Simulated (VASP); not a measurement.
# TaCuN2 (R-3m) in VASP: notebook

TaCuN2 is run at these levels: PBEsol; tasks: single point.

Everything below comes from runs of VASP 6.6.1. Logs are shortened: lines on timing, memory, paths and dates and some standing lists are left out, and cuts for length are marked.

## 1. The cell of the first run

The structure is trigonal, space group R-3m (No. 166). Conventional cell: a = 3.059 Å, b = 3.059 Å, c = 17.551 Å, α = 90.00°, β = 90.00°, γ = 120.00°. Within 2.7 Å of Ta (site symmetry -3m) lie 6 N at 2.07 Å. Cu (site symmetry -3m) has 2 N at 1.84 Å within 2.4 Å. Within 2.4 Å of N (site symmetry 3m) lie 1 Cu at 1.84 Å and 3 Ta at 2.07 Å.

## 2. Single point, PBEsol (biaxial strain in the a-b plane: -2.0 %)

INCAR

```
ALGO     = Normal         # electronic algorithm
EDIFF    = 1E-6           # SCF threshold, eV
ENCUT    = 520            # plane-wave cutoff, eV
GGA      = PS             # functional
ISIF     = 2              # what is computed and relaxed
ISMEAR   = 0              # smearing method
LASPH    = True           # aspherical terms in the spheres
LCHARG   = False          # write CHGCAR
LREAL    = False          # projectors in reciprocal space
LWAVE    = False          # write WAVECAR
NBANDS   = 60             # bands
NELM     = 100            # most SCF steps
PREC     = Accurate       # precision mode
SIGMA    = 0.02           # smearing width, eV
```

KPOINTS

```
k-points
0
Gamma
  12 12 2
```

POSCAR

```
TaCuN2
1.0
    3.0591138041      0.0000000000      0.0000000000
   -1.5295569021      2.6492702674      0.0000000000
    0.0000000000      0.0000000000     17.5506391112
Ta Cu N
3 3 6
Direct
    0.6666666667      0.3333333333      0.8333333333
    0.3333333333      0.6666666667      0.1666666667
    0.0000000000      0.0000000000      0.5000000000
    0.0000000000      0.0000000000      0.0000000000
    0.6666666667      0.3333333333      0.3333333333
    0.3333333333      0.6666666667      0.6666666667
    0.3333333333      0.6666666667      0.7717163285
    0.0000000000      0.0000000000      0.8949503382
    0.0000000000      0.0000000000      0.1050496618
    0.6666666667      0.3333333333      0.2282836715
    0.6666666667      0.3333333333      0.4383829952
    0.3333333333      0.6666666667      0.5616170048
```

Potentials or basis: VASP PAW PBE potentials, release 64 (Ta_pv, Cu, N).

Run with:

```bash
$ cat potpaw_PBE.64/Ta_pv/POTCAR potpaw_PBE.64/Cu/POTCAR potpaw_PBE.64/N/POTCAR > POTCAR
$ mpirun -np 1 vasp_std > vasp.out
```

OUTCAR:

```text
EDIFF = 1E-6
   ENCUT = 520
   GGA = PS
   ISIF = 2
   ISMEAR = 0
   LASPH = True
   LREAL = False
   NELM = 100
   PREC = Accurate

 ion  position               nearest neighbor table
   1  0.667  0.333  0.833-   7 2.07   7 2.07   7 2.07   8 2.07   8 2.07   8 2.07
   2  0.333  0.667  0.167-  10 2.07  10 2.07  10 2.07   9 2.07   9 2.07   9 2.07
   3  0.000  0.000  0.500-  11 2.07  12 2.07  11 2.07  12 2.07  11 2.07  12 2.07
   4  0.000  0.000  0.000-   8 1.84   9 1.84
   5  0.667  0.333  0.333-  10 1.84  11 1.84
   6  0.333  0.667  0.667-   7 1.84  12 1.84
   7  0.333  0.667  0.772-   6 1.84   1 2.07   1 2.07   1 2.07
   8  0.000  0.000  0.895-   4 1.84   1 2.07   1 2.07   1 2.07
   9  0.000  0.000  0.105-   4 1.84   2 2.07   2 2.07   2 2.07
  10  0.667  0.333  0.228-   5 1.84   2 2.07   2 2.07   2 2.07
  11  0.667  0.333  0.438-   5 1.84   3 2.07   3 2.07   3 2.07
  12  0.333  0.667  0.562-   6 1.84   3 2.07   3 2.07   3 2.07

  LATTYP: Found a hexagonal cell.
 ALAT       =     3.0591138041
 C/A-ratio  =     5.7371644977

  Lattice vectors:

 A1 = (   3.0591138041,   0.0000000000,   0.0000000000)
 A2 = (  -1.5295569021,   2.6492702674,   0.0000000000)
 A3 = (   0.0000000000,   0.0000000000,  17.5506391112)

Analysis of symmetry for initial positions (statically):
=====================================================================
 Subroutine PRICEL returns following result:

  LATTYP: Found a trigonal (rhomboedric) cell.
 ALAT       =     6.1110052378
 COS(alpha) =     0.8747043595

  Lattice vectors:

 A1 = (   1.5295569024,  -0.8830900893,  -5.8502130382)
 A2 = (  -1.5295569026,  -0.8830900888,  -5.8502130347)
 A3 = (   0.0000000003,   1.7661801781,  -5.8502130382)

   3 primitive cells build up your supercell.

 Routine SETGRP: Setting up the symmetry group for a
 hexagonal supercell.

 Subroutine GETGRP returns: Found 12 space group operations
 (whereof 12 operations were pure point group operations)
 out of a pool of 24 trial point group operations.

The static configuration has the point symmetry D_3d.

Analysis of symmetry for dynamics (positions and initial velocities):
=====================================================================
 Subroutine PRICEL returns following result:

[... 125 lines left out ...]
   EDIFFG = 0.1E-04   stopping-criterion for IOM
   NSW    =      0    number of steps for IOM
   IBRION =     -1    ionic relax: 0-MD 1-quasi-New 2-CG
   NFREE  =      0    steps in history (QN), initial steepest desc. (CG)
   ISIF   =      2    stress and relaxation
   ISYM   =      2    0-nonsym 1-usesym 2-fastsym
   POTIM  = 0.5000    time-step for ionic-motion
   TEBEG  =    0.0;   TEEND  =   0.0 temperature during run
   PSTRESS=    0.0 pullay stress
   NELECT =      96.0000    total number of electrons
   NUPDOWN=      -1.0000    fix difference up-down
   EMIN   =  10.00;   EMAX   =-10.00  energy-range for DOS
   EFERMI =   0.00;   METHOD = LEGACY
   ISMEAR =     0;   SIGMA  =   0.02  broadening in eV -4-tet -1-fermi 0-gaus
   EFERMI_NEDOS =   21; number of points for ismear=-14 and -15
   IALGO  =     38    algorithm
   IMIX   =      4    mixing-type and parameters
     AMIX     =   0.40;   BMIX     =  1.00
     AMIX_MAG =   1.60;   BMIX_MAG =  1.00
  volume/ion in A,a.u.               =      11.85        79.99
  Fermi-wavevector in a.u.,A,eV,Ry     =   1.436019  2.713683 28.057276  2.062152
  Thomas-Fermi vector in A             =   2.555254
   LORBIT       =      0    0 simple, 1 ext, 2 COOP (PROOUT), +10 PAW based schemes
   GGA     = PS    functional components
   LHFCALC =     F    Hartree Fock is set to
   AEXX    =    0.0000 exact exchange contribution
   IVDW    =     0    specifies the selected vdW correction
   LEPSILON=     F    determine dielectric tensor
   LRPA    =     F    only Hartree local field effects (RPA)
 non-spin polarized calculation
 Gauss-broadening in eV      SIGMA  =   0.02
  energy-cutoff  :      520.00
  volume of cell :      142.24
 maximum number of plane-waves:      3850
 NGX is ok and might be reduce to    24
   NGX = 11   NGY = 11   NGZ = 65

 number of electron      96.0000018 magnetization

 Free energy of the ion-electron system (eV)
  ---------------------------------------------------
  ext. energy  EPLUGINS =         0.00000000
  ---------------------------------------------------
  free energy    TOTEN  =      -109.28330261 eV

  energy without entropy =     -109.28330261  energy(sigma->0) =     -109.28330261

 E-fermi :   5.5016     XC(G=0): -11.9922

 val. band max:        5.4041074225   @ k =   0.0000   0.0000   0.5000
 cond. band min:       5.6878398481   @ k =   0.5000   0.0000   0.5000
 fundamental gap:      0.2837324257
 Fermi energy:         5.5016302474

 k-point     1 :       0.0000    0.0000    0.0000
  band No.  band energies     occupation
      1     -29.8525      2.00000
      2     -29.8524      2.00000
      3     -29.8521      2.00000
      4     -29.4665      2.00000
      5     -29.4665      2.00000
      6     -29.4665      2.00000
[... 1501 lines left out ...]
     59       9.7296      0.00000
     60      10.0064      0.00000

 [... further k-points ...]
[... 5 lines left out ...]
  --------------------------------------------------------------------------------------
  -------------------------------------------------------------------------------------
  Total        8.8274436      8.8274436      0.2009712     -0.0000000      0.0000000      0.0000000
  in kB       99.4330355     99.4330355      2.2637559     -0.0000000      0.0000000      0.0000000
  external PRESSURE =      67.0432756 kB  Pullay stress =       0.0000000 kB

 VOLUME and BASIS-vectors are now :
 -----------------------------------------------------------------------------
  energy-cutoff  :      520.00
  volume of cell :      142.24
      direct lattice vectors                 reciprocal lattice vectors
     3.059113804  0.000000000  0.000000000     0.326892056  0.188731216  0.000000000
    -1.529556902  2.649270267  0.000000000     0.000000000  0.377462433  0.000000000
     0.000000000  0.000000000 17.550639111     0.000000000  0.000000000  0.056977982

 POSITION                                       TOTAL-FORCE (eV/Angst)
 -----------------------------------------------------------------------------------
      1.52956      0.88309     14.62553        -0.000000      0.000000      0.000000
     -0.00000      1.76618      2.92511        -0.000000      0.000000      0.000000
      0.00000      0.00000      8.77532        -0.000000      0.000000      0.000000
      0.00000      0.00000      0.00000        -0.000000      0.000000      0.000000
      1.52956      0.88309      5.85021        -0.000000      0.000000      0.000000
     -0.00000      1.76618     11.70043        -0.000000      0.000000      0.000000
     -0.00000      1.76618     13.54411         0.000000     -0.000000     -0.323944
      0.00000      0.00000     15.70695         0.000000     -0.000000      0.323944
      0.00000      0.00000      1.84369         0.000000      0.000000     -0.323944
      1.52956      0.88309      4.00652        -0.000000     -0.000000      0.323944
      1.52956      0.88309      7.69390         0.000000     -0.000000     -0.323944
     -0.00000      1.76618      9.85674        -0.000000      0.000000      0.323944
 -----------------------------------------------------------------------------------
    total drift:                                0.000000      0.000000      0.000000

  FREE ENERGIE OF THE ION-ELECTRON SYSTEM (eV)
  ---------------------------------------------------
  free  energy   TOTEN  =      -109.2833026069 eV

  energy  without entropy=     -109.2833026069  energy(sigma->0) =     -109.28330261
```

OSZICAR:

```text
N       E                     dE             d eps       ncg     rms          rms(c)
DAV:   1     0.119186361045E+04    0.11919E+04   -0.45192E+04  4600   0.205E+03
DAV:   2     0.731586311056E+02   -0.11187E+04   -0.10532E+04  4824   0.558E+02
DAV:   3    -0.116052801170E+03   -0.18921E+03   -0.17700E+03  6112   0.223E+02
DAV:   4    -0.133695991490E+03   -0.17643E+02   -0.16976E+02  7272   0.711E+01
DAV:   5    -0.134154405071E+03   -0.45841E+00   -0.44941E+00  7336   0.138E+01    0.613E+01
DAV:   6    -0.130333238164E+03    0.38212E+01   -0.28265E+02  6304   0.212E+02    0.340E+01
DAV:   7    -0.108213475409E+03    0.22120E+02   -0.10756E+02  6464   0.150E+02    0.163E+01
DAV:   8    -0.110196026744E+03   -0.19826E+01   -0.22247E+01  7464   0.360E+01    0.935E+00
DAV:   9    -0.109521217023E+03    0.67481E+00   -0.78826E+00  6784   0.483E+01    0.370E+00
DAV:  10    -0.109293982616E+03    0.22723E+00   -0.18308E+00  6760   0.309E+01    0.130E+00
DAV:  11    -0.109286566454E+03    0.74162E-02   -0.23460E-01  7080   0.444E+00    0.494E-01
DAV:  12    -0.109282914261E+03    0.36522E-02   -0.26456E-02  7448   0.276E+00    0.112E-01
DAV:  13    -0.109283364329E+03   -0.45007E-03   -0.68072E-03  6980   0.842E-01    0.672E-02
DAV:  14    -0.109283314679E+03    0.49650E-04   -0.38409E-04  6980   0.164E-01    0.278E-02
DAV:  15    -0.109283302280E+03    0.12399E-04   -0.41417E-05  7016   0.127E-01    0.988E-03
DAV:  16    -0.109283302356E+03   -0.76374E-07   -0.19790E-05  6112   0.260E-02    0.501E-03
DAV:  17    -0.109283302607E+03   -0.25048E-06   -0.45903E-07  2520   0.116E-02
   1 F= -.10928330E+03 E0= -.10928330E+03  d E =-.369798E-14
```

Run time: 9.4 min. Hardware: 1 thread of Intel Xeon Platinum 8259CL at 2.50GHz (Skylake/Cascade Lake), shared host; peak memory 0.43 GiB.

What came out:

```
Free energy            : -109.2833 eV
Pressure               : 6.7 GPa
Largest force          : 0.324 eV/Å
Band gap on the k mesh : 0.28 eV
```

Forces on the atoms (eV/Å):
```
Ta   0.000  0.000  0.000
Ta   0.000  0.000  0.000
Ta   0.000  0.000  0.000
Cu   0.000  0.000  0.000
Cu   0.000  0.000  0.000
Cu   0.000  0.000  0.000
N    0.000  0.000 -0.324
N    0.000  0.000  0.324
N    0.000  0.000 -0.324
N    0.000  0.000  0.324
N    0.000  0.000 -0.324
N    0.000  0.000  0.324
```

Caveat: the cell differs from its parent crystal (biaxial strain in the a-b plane: -2.0 %); the stress differs along the axes, from 0 to 10 GPa; the PAW data sets were made with another functional, which shifts forces and pressure a little; spin-orbit coupling is left out, which moves the levels of the heavy elements. A k mesh can miss the band edges.

## 3. Single point, PBEsol (biaxial strain in the a-b plane: -1.0 %, then relaxed in part)

INCAR

```
SYSTEM = TaCuN2
ALGO = Normal
EDIFF = 1E-6
ENCUT = 520
GGA = PS
ISIF = 2
ISMEAR = 0
LASPH = .True.
LCHARG = .True.
LELF = .True.
LREAL = .False.
LVHAR = .True.
LWAVE = .False.
NBANDS = 60
NELM = 60
PREC = Accurate
SIGMA = 0.02
```

KPOINTS

```
k-points
0
Gamma
  12 12 2
  0 0 0
```

POSCAR: that of step 2 with these lines changed.

```diff
@@ -2,5 +2,5 @@
 1.0
-    3.0591138041      0.0000000000      0.0000000000
-   -1.5295569021      2.6492702674      0.0000000000
-    0.0000000000      0.0000000000     17.5506391112
+    3.0903292511      0.0000000000      0.0000000000
+   -1.5451646256      2.6763036375      0.0000000000
+    0.0000000000      0.0000000000     17.4338580024
 Ta Cu N
```

Potentials or basis: VASP PAW PBE potentials, release 64 (Ta_pv, Cu, N).

Run with:

```bash
$ cat potpaw_PBE.64/Ta_pv/POTCAR potpaw_PBE.64/Cu/POTCAR potpaw_PBE.64/N/POTCAR > POTCAR
$ mpirun -np 1 vasp_std > vasp.out
```

Run time: 9.3 min. Hardware: 1 thread of Intel Xeon Platinum 8259CL at 2.50GHz (Skylake/Cascade Lake), shared host; peak memory 0.44 GiB.

Results (log left out):

```
Free energy            : -109.4136 eV
Pressure               : 3.6 GPa
Largest force          : 0.017 eV/Å
Band gap on the k mesh : 0.30 eV
```

Forces on the atoms (eV/Å):
```
Ta   0.000  0.000  0.000
Ta   0.000  0.000  0.000
Ta   0.000  0.000  0.000
Cu   0.000  0.000  0.000
Cu   0.000  0.000  0.000
Cu   0.000  0.000  0.000
N    0.000  0.000 -0.017
N    0.000  0.000  0.017
N    0.000  0.000 -0.017
N    0.000  0.000  0.017
N    0.000  0.000 -0.017
N    0.000  0.000  0.017
```

Stress tensor (GPa, compression positive):
```
4.81 0.00 0.00
0.00 4.81 0.00
0.00 0.00 1.19
```

Levels at points of the mesh, in eV from the valence-band top:
```
           k point  band 46  band 47  band 48  band 49  band 50  band 51
(0.00, 0.00, 0.00)    -0.20    -0.20    -0.20     1.23     1.23     1.23
(0.50, 0.00, 0.00)    -0.78    -0.70    -0.70     0.59     0.59     1.13
(0.00, 0.00, 0.50)    -0.67     0.00     0.00     1.21     1.21     1.27
(0.50, 0.00, 0.50)    -0.94    -0.61    -0.40     0.30     0.96     0.96
```

Caveat: the cell differs from its parent crystal (biaxial strain in the a-b plane: -1.0 %, then relaxed in part); the cell stands under pressure; the PAW data sets were made with another functional, which shifts forces and pressure a little; spin-orbit coupling is left out, which moves the levels of the heavy elements.

(Continued in part 2 of 2.)
